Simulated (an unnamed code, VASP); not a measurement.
# B2Ru: VASP beside the unnamed code

Aim: how closely do two programs agree when they are given the same cell, functional and k mesh? The structure shown comes from an earlier run, which isn't shown and may have moved the atoms alone.

Program: the unnamed code. Level of theory: plane waves, with VASP 6.6.1 beside it; LDA. Results are calculated unless marked as measured.

### Step 1. The starting structure

The structure is orthorhombic, space group Pmmn (No. 59). The conventional cell has a = 2.832 Å, b = 4.597 Å, c = 4.000 Å, α = 90.00°, β = 90.00°, γ = 90.00°. Nearest to B lie 3 B at 1.80 to 1.86 Å and 4 Ru at 2.14 to 2.24 Å. Nearest to Ru lie 8 B at 2.14 to 2.24 Å. Farther neighbours are not listed.

### Step 2. The unnamed code: elastic constants, LDA

The unnamed code runs on its default PAW (the set named soft_2) files.

Elastic constants are differences of stresses under small strains, so they test the stress and the mesh.

input.yaml reads:

```yaml
crystal:
  lattice:
    - [2.8315169928, 0.0, 0.0]
    - [0.0, 4.5965817738, 0.0]
    - [0.0, 0.0, 4.0000882505]
  atoms:
    - { symbol: B, position: [0.0, 0.8043641792, 0.3627439765] }
    - { symbol: B, position: [0.0, 0.1956358208, 0.3627439765] }
    - { symbol: B, position: [0.5, 0.3043641792, 0.6372560235] }
    - { symbol: B, position: [0.5, 0.6956358208, 0.6372560235] }
    - { symbol: Ru, position: [0.0, 0.0, 0.8486496848] }
    - { symbol: Ru, position: [0.5, 0.5, 0.1513503152] }
kpoints:
  mp_grid: { grid: [10, 6, 8] }
hamiltonian:
  xc: lda
scf:
  occupations: { method: gaussian, width: 0.1 }
output:
  forces: true
  stress: true
  eigenvalues: true
basis:
  ecutwfc: 590.0
elastic:
  mode: relaxed_ion
  stencil: two_point
```

Command:

```console
$ dft run input.yaml --threads 8 --pin off --max-ram 16384MiB --backend cpu --events-out ev --progress --plain --runs-dir out
```

Numbers of over 12 decimals in the logs are rounded to 6 here.

Log:

```text
Engine: dft, aarch64-unknown-linux-gnu
Pseudopotentials: kind: paw
Pseudopotential: B, paw, valence charge 3, recommended cutoff 420 eV (normal), B.paw
Pseudopotential: Ru, paw, valence charge 16, recommended cutoff 420 eV (normal), Ru.paw
Functional definition: SPW92
  exchange = slater_x
  correlation = pw_c
Crystal: 6 atoms, lattice volume = 52.062 Å³
Basis set: ecut = 590 eV, 1687 PW (Γ)
Bands: 28, of which v1, the nominal top of the filled ones, is band 22 counted from 1 (21 counted from 0)
Symmetry: 8 space group operations
Space group: Pmmn (ITA 59), of the structure as read, at distance tolerance 3.7e-5 Å
k-points: 120 of 480
Non-local potential: B, projectors of the file, l = 0: 2, l = 1: 2, l = 2: 1
Non-local potential: Ru, projectors of the file, l = 0: 3, l = 1: 2, l = 2: 2, l = 3: 1
PAW form: soft (Blöchl's): semilocal exchange-correlation on the pseudo side does not see the compensation charge
PAW frozen core: B, regenerated for the run's functional, and the local potential with it (the file was generated under x = pbe(κ = 0.804, μ = 0.219515), c = pbe(β = 0.066725))
PAW frozen core: Ru, regenerated for the run's functional, and the local potential with it (the file was generated under x = pbe(κ = 0.804, μ = 0.219515), c = pbe(β = 0.066725))
PAW one-centre angular grid: B, 110 points (default); XC on 64 Gauss nodes
PAW one-centre angular grid: Ru, 590 points (default); XC on 64 Gauss nodes
Initial density: superposition of atomic densities (neutral atoms: chi_scale 0, normalization atom), corrected by the library's trained network
Initial wavefunctions: pseudopotential atomic-orbital guess
Functional: x = slater, c = lda
SCF iter   1: F=—  HF=-12117.544747 eV  |F-HF|=—  |Δ(HF+E_count)|=         —  Δρ=7.77e-3  dr2=1.26e-2  ethr=1.77e-3  ⟨swp⟩=5.9  Hψ=14383  notcnv=0
preconditioner: auto → Kerker (q_TF=auto, 2.653 Å⁻¹)  [metal: Δε(μ)=0.002 eV  Ē_g=8.588 eV  σ=0.100 eV  W_gap=0.01  n_scr=14 (ndim 8)  ℏωp=27.2 eV  f_vac=0.000  D(μ)=1.35/eV (n_scr^D=8)]
SCF iter   2: F=—  HF=-12117.543223 eV  |F-HF|=—  |Δ(HF+E_count)|=   1.52e-3  Δρ=4.15e-3  dr2=4.36e-3  ethr=2.86e-5  ⟨swp⟩=1.7  Hψ=4728  notcnv=0
SCF iter   3: F=—  HF=-12117.542189 eV  |F-HF|=—  |Δ(HF+E_count)|=   1.03e-3  Δρ=4.72e-4  dr2=1.64e-4  ethr=9.90e-6  ⟨swp⟩=2.4  Hψ=5716  notcnv=0
SCF iter   4: F=—  HF=-12117.542146 eV  |F-HF|=—  |Δ(HF+E_count)|=   4.32e-5  Δρ=1.17e-4  dr2=7.95e-6  ethr=3.72e-7  ⟨swp⟩=2.0  Hψ=4690  notcnv=0
SCF iter   5: F=—  HF=-12117.542146 eV  |F-HF|=—  |Δ(HF+E_count)|=   1.49e-7  Δρ=3.47e-5  dr2=5.72e-7  ethr=1.81e-8  ⟨swp⟩=2.1  Hψ=4640  notcnv=0
SCF iter   6: F=—  HF=-12117.542146 eV  |F-HF|=—  |Δ(HF+E_count)|=   2.47e-7  Δρ=9.43e-6  dr2=5.01e-8  ethr=1.30e-9  ⟨swp⟩=2.3  Hψ=5510  notcnv=0
SCF iter   7: F=—  HF=-12117.542146 eV  |F-HF|=—  |Δ(HF+E_count)|=   6.30e-9  Δρ=2.30e-6  dr2=2.49e-9  ethr=1.14e-10  ⟨swp⟩=2.6  Hψ=5361  notcnv=0
SCF iter   8: F=—  HF=-12117.542146 eV  |F-HF|=—  |Δ(HF+E_count)|=  4.55e-10  Δρ=6.04e-7  dr2=9.07e-11  ethr=5.67e-12  ⟨swp⟩=2.0  Hψ=4825  notcnv=0
SCF iter   9: F=—  HF=-12117.542146 eV  |F-HF|=—  |Δ(HF+E_count)|=  1.64e-11  Δρ=1.54e-7  dr2=9.12e-12  ethr=2.06e-13 (applied; sched 1.00e-12)  ⟨swp⟩=2.2  Hψ=5589  notcnv=0
SCF iter  10: F=—  HF=-12117.542146 eV  |F-HF|=—  |Δ(HF+E_count)|=  1.82e-12  Δρ=2.52e-8  dr2=2.03e-13  ethr=2.07e-14 (applied; sched 1.00e-12)  ⟨swp⟩=2.6  Hψ=5397  notcnv=0  defer=155
[...]
SCF 1 converged in 11 iterations: F = -12117.542146 eV  dr2 = 6.30e-15
  greatest PAW one-centre occupation: 0.999 electrons in one spin orbital (limit 2), on the Ru atom at site 5 (counted from 0), in its partial waves of l = 0
relax step   1: F+E_penalty+E_count = -12117.54214555 eV  Δ(F+E_penalty+E_count) = +0.000e0 eV  max|allowed force component| = 1.892e-3 eV/Å  Δτ_max = 0.0000 Å  (11 SCF iters, accepted)
Initial density: handed on by an earlier stage of this run
Initial wavefunctions: pseudopotential atomic-orbital guess (no wavefunctions were taken with the density)
[...]
preconditioner: auto → Kerker (q_TF=auto, 2.653 Å⁻¹)  [metal: Δε(μ)=0.012 eV  Ē_g=8.587 eV  σ=0.100 eV  W_gap=0.07  n_scr=14 (ndim 8)  ℏωp=27.2 eV  f_vac=0.000  D(μ)=1.33/eV (n_scr^D=8)]
[...]
relax step   3: F+E_penalty+E_count = -12117.54202561 eV  Δ(F+E_penalty+E_count) = -7.349e-10 eV  max|allowed force component| = 1.105e-5 eV/Å  Δτ_max = 0.0000 Å  (9 SCF iters, accepted)
[...]
SCF iter   1: F=—  HF=-12117.542026 eV  |F-HF|=—  |Δ(HF+E_count)|=         —  Δρ=5.15e-11  dr2=4.44e-19  ethr=1.00e-12  ⟨swp⟩=2.0  Hψ=20957  notcnv=0
iter 2 did not close the SCF: its close was put off for the readings that it lacked (scf_convergence_deferred on its scf_iter line)
SCF iter   2: F=-12117.542026 eV  HF=-12117.542026 eV  |F-HF|=3.64e-12  |Δ(HF+E_count)|=    0.00e0  Δρ=3.06e-11  dr2=2.06e-19  ethr=2.27e-16 (applied; sched 1.00e-12)  ⟨swp⟩=2.2  Hψ=8122  notcnv=0
iter 3 did not close the SCF: its close was put off for the readings that it lacked (scf_convergence_deferred on its scf_iter line)
[...]
E_xc         = -511.247344
  E_vxc        = -635.645815  (∫ρ·V_xc dr)
  E_paw        = -6972.840658  (= ΣΔE_a)
  E_vpaw       = -461.429679  (= ΣTr[D̂ρ^β])
  E_aug_tail   = 0.000028  (compensation charges beyond the density's cutoff)
  E_ewald      = -4407.446347
  E_core_change = 1.326707  (= ΣΔE_core)
  E_smearing   = -0.006636  (= −TS)
  E_closure    = -0.000000  (closes the sum)
  Σ components = -12117.542146   (vs F -12117.542146, Δ=0.00e0)
--- Forces (eV/Å), atoms counted from 1 ---
  atom   1  B      0.00000000     0.00000080    -0.00000088
  atom   2  B      0.00000000    -0.00000080    -0.00000088
  atom   3  B     -0.00000000     0.00000080     0.00000088
  atom   4  B     -0.00000000    -0.00000080     0.00000088
  atom   5  Ru     0.00000000     0.00000000     0.00000193
  atom   6  Ru    -0.00000000     0.00000000    -0.00000193
  max |Σ_I F_I| component: 0.00e0 eV/Å
--- Stress (GPa, compression-positive) ---
        0.008808       0.000000       0.000000
        0.000000      -0.002368      -0.000000
        0.000000      -0.000000       0.004604
  P = ⅓ Tr σ = 0.0037 GPa (0.037 kbar)
--- Band table (eV; the first three rows and the last of 120) ---
  k-point 0: bands = [... 18 lower, 15.0267, 15.9088, 16.3174, 16.9436, 18.1556, 20.0553, 22.2741, 22.3764, ... 2 higher]
  k-point 1: bands = [... 18 lower, 14.8923, 16.0258, 16.3562, 16.8044, 18.5047, 19.8174, 22.3190, 22.3294, ... 2 higher]
  k-point 2: bands = [... 18 lower, 14.4512, 16.0650, 16.3303, 16.4298, 18.9603, 19.4017, 21.0497, 22.3224, ... 2 higher]
  k-point 119: bands = [... 18 lower, 14.8759, 14.8759, 15.6083, 15.6083, 19.1262, 19.1262, 19.2595, 19.2595, ... 2 higher]
--- Elastic constants: 6 strain directions × 2 members + reference (group order 8) ---
  dense FFT box of the reference and of every strained cell: 24×40×32
  strains applied: 11, 22, 33, 23, 13, 12; error gains: componentwise 1.00 (the most a stress slope's error grows in a printed constant), spectral 1.00 (1 for all six strains in a standard setting)
  reference relaxed by the batch: 5 steps; max|allowed force component| 1.89e-3 eV/Å at the deck's positions, 1.93e-6 at the last accepted step, 1.93e-6 by the solve of record
  largest displacement 1.1e-4 Å; the constants are those of the deck's cell at these positions:
  atoms:
    - { symbol: B, position: [0, 0.804378, 0.362767] }
    - { symbol: B, position: [0, 0.195622, 0.362767] }
    - { symbol: B, position: [0.500000, 0.304378, 0.637233] }
    - { symbol: B, position: [0.500000, 0.695622, 0.637233] }
    - { symbol: Ru, position: [0, 0, 0.848645] }
    - { symbol: Ru, position: [0.500000, 0.500000, 0.151355] }
  C = ∂σ_k/∂η_j (tension-positive GPa; Voigt order 11 22 33 23 13 12):
       498.925    210.248    142.172     -0.000     -0.000      0.000
       210.219    564.867    168.838      0.000     -0.000      0.000
       142.167    168.822    772.777      0.000      0.000      0.000
         0.000      0.000      0.000    226.511      0.000     -0.000
         0.000      0.000     -0.000      0.000     97.299      0.000
        -0.000      0.000     -0.000      0.000      0.000    185.480
  reference stress σ⁰ (GPa):     -0.009      0.002     -0.005      0.000     -0.000     -0.000
  C* (energy form; C + prestress term) asymmetry max|C*_kj − C*_jk| = 2.259e-2 GPa — a small one proves nothing (zero by symmetry where the batch's group is 432, −43m or m−3m); a large one is finite-difference/SCF noise where every solve meets its electron count
  moduli (Voigt/Reuss/Hill, GPa): K = 319.89/313.74/316.82   G = 189.55/166.73/178.14   E = 450.07   ν = 0.263
  mechanically stable: yes (min eigenvalue of sym C = 97.30 GPa)
  strain η (Voigt 11):  stress-route row diagonal C_11 = 498.93 GPa, energy-path curvature d²(F+E_count+ΔE)/dδ²/Ω₀ = 498.90 GPa
         δ    σ_11 (GPa)             F (eV)   n_scf  n_hpsi   n_pw
    -2.000e-3      -1.0146      -12117.5418141       6   40534   1714   relax 3 steps, max|allowed force component| 3.03e-5 eV/Å
     2.000e-3       0.9811      -12117.5418287       6   40558   1720   relax 3 steps, max|allowed force component| 7.68e-6 eV/Å
  strain η (Voigt 22):  stress-route row diagonal C_22 = 564.87 GPa, energy-path curvature d²(F+E_count+ΔE)/dδ²/Ω₀ = 564.88 GPa
         δ    σ_22 (GPa)             F (eV)   n_scf  n_hpsi   n_pw
    -2.000e-3      -1.1319      -12117.5417794       6   40571   1714   relax 3 steps, max|allowed force component| 8.77e-7 eV/Å
     2.000e-3       1.1275      -12117.5417778       6   40578   1728   relax 3 steps, max|allowed force component| 9.45e-6 eV/Å
  strain η (Voigt 33):  stress-route row diagonal C_33 = 772.78 GPa, energy-path curvature d²(F+E_count+ΔE)/dδ²/Ω₀ = 772.77 GPa
         δ    σ_33 (GPa)             F (eV)   n_scf  n_hpsi   n_pw
    -2.000e-3      -1.5618      -12117.5416390       6   40602   1718   relax 3 steps, max|allowed force component| 1.02e-5 eV/Å
     2.000e-3       1.5293      -12117.5416486       6   40535   1718   relax 3 steps, max|allowed force component| 2.87e-5 eV/Å
  strain η (Voigt 23):  stress-route row diagonal C_44 = 226.51 GPa, energy-path curvature d²(F+E_count+ΔE)/dδ²/Ω₀ = 226.50 GPa
         δ    σ_23 (GPa)             F (eV)   n_scf  n_hpsi   n_pw
    -2.000e-3      -0.4530      -12117.5419996       6   53061   1718   relax 4 steps, max|allowed force component| 4.82e-5 eV/Å
     2.000e-3       0.4530      -12117.5419996       6   52924   1718   relax 4 steps, max|allowed force component| 1.13e-5 eV/Å
  strain η (Voigt 13):  stress-route row diagonal C_55 = 97.30 GPa, energy-path curvature d²(F+E_count+ΔE)/dδ²/Ω₀ = 97.31 GPa
         δ    σ_13 (GPa)             F (eV)   n_scf  n_hpsi   n_pw
    -2.000e-3      -0.1946      -12117.5420830       6   57638   1718   relax 5 steps, max|allowed force component| 2.18e-5 eV/Å
     2.000e-3       0.1946      -12117.5420830       6   57657   1718   relax 5 steps, max|allowed force component| 6.30e-6 eV/Å
  strain η (Voigt 12):  stress-route row diagonal C_66 = 185.48 GPa, energy-path curvature d²(F+E_count+ΔE)/dδ²/Ω₀ = 185.48 GPa
         δ    σ_12 (GPa)             F (eV)   n_scf  n_hpsi   n_pw
    -2.000e-3      -0.3710      -12117.5420256       6   54160   1718   relax 3 steps, max|allowed force component| 3.21e-6 eV/Å
     2.000e-3       0.3710      -12117.5420256       6   54182   1718   relax 3 steps, max|allowed force component| 1.10e-5 eV/Å
[key lines of the parts left out:]
SCF converged after 13 iterations
Free energy (F): -12117.542146 eV
Fermi energy:    18.173581 eV
```

Run time: 1.9 min. Hardware: 8 threads of Arm Neoverse V2, shared host; peak memory 0.74 GiB.

The column dr2 measures how far the density is from self-consistency, as an energy; F and HF (Harris–Foulkes) agree once it is small.

(Part 1 of 2 ends here.)

[Lines on the potential files, build, host, timing and source positions are cut from VASP's logs without a mark.]

[Logs are printed without paths, hosts, clocks, repeated set-up lines and the standing remarks that a program may print on its own settings, such as how far it seeks lower states.]

[Hosts, paths, dates, database ids (printed as entryN), source tags and the programs' standing remarks are cut or masked in the printed files.]

[VASP runs that did not converge can be left out without a line of their own.]
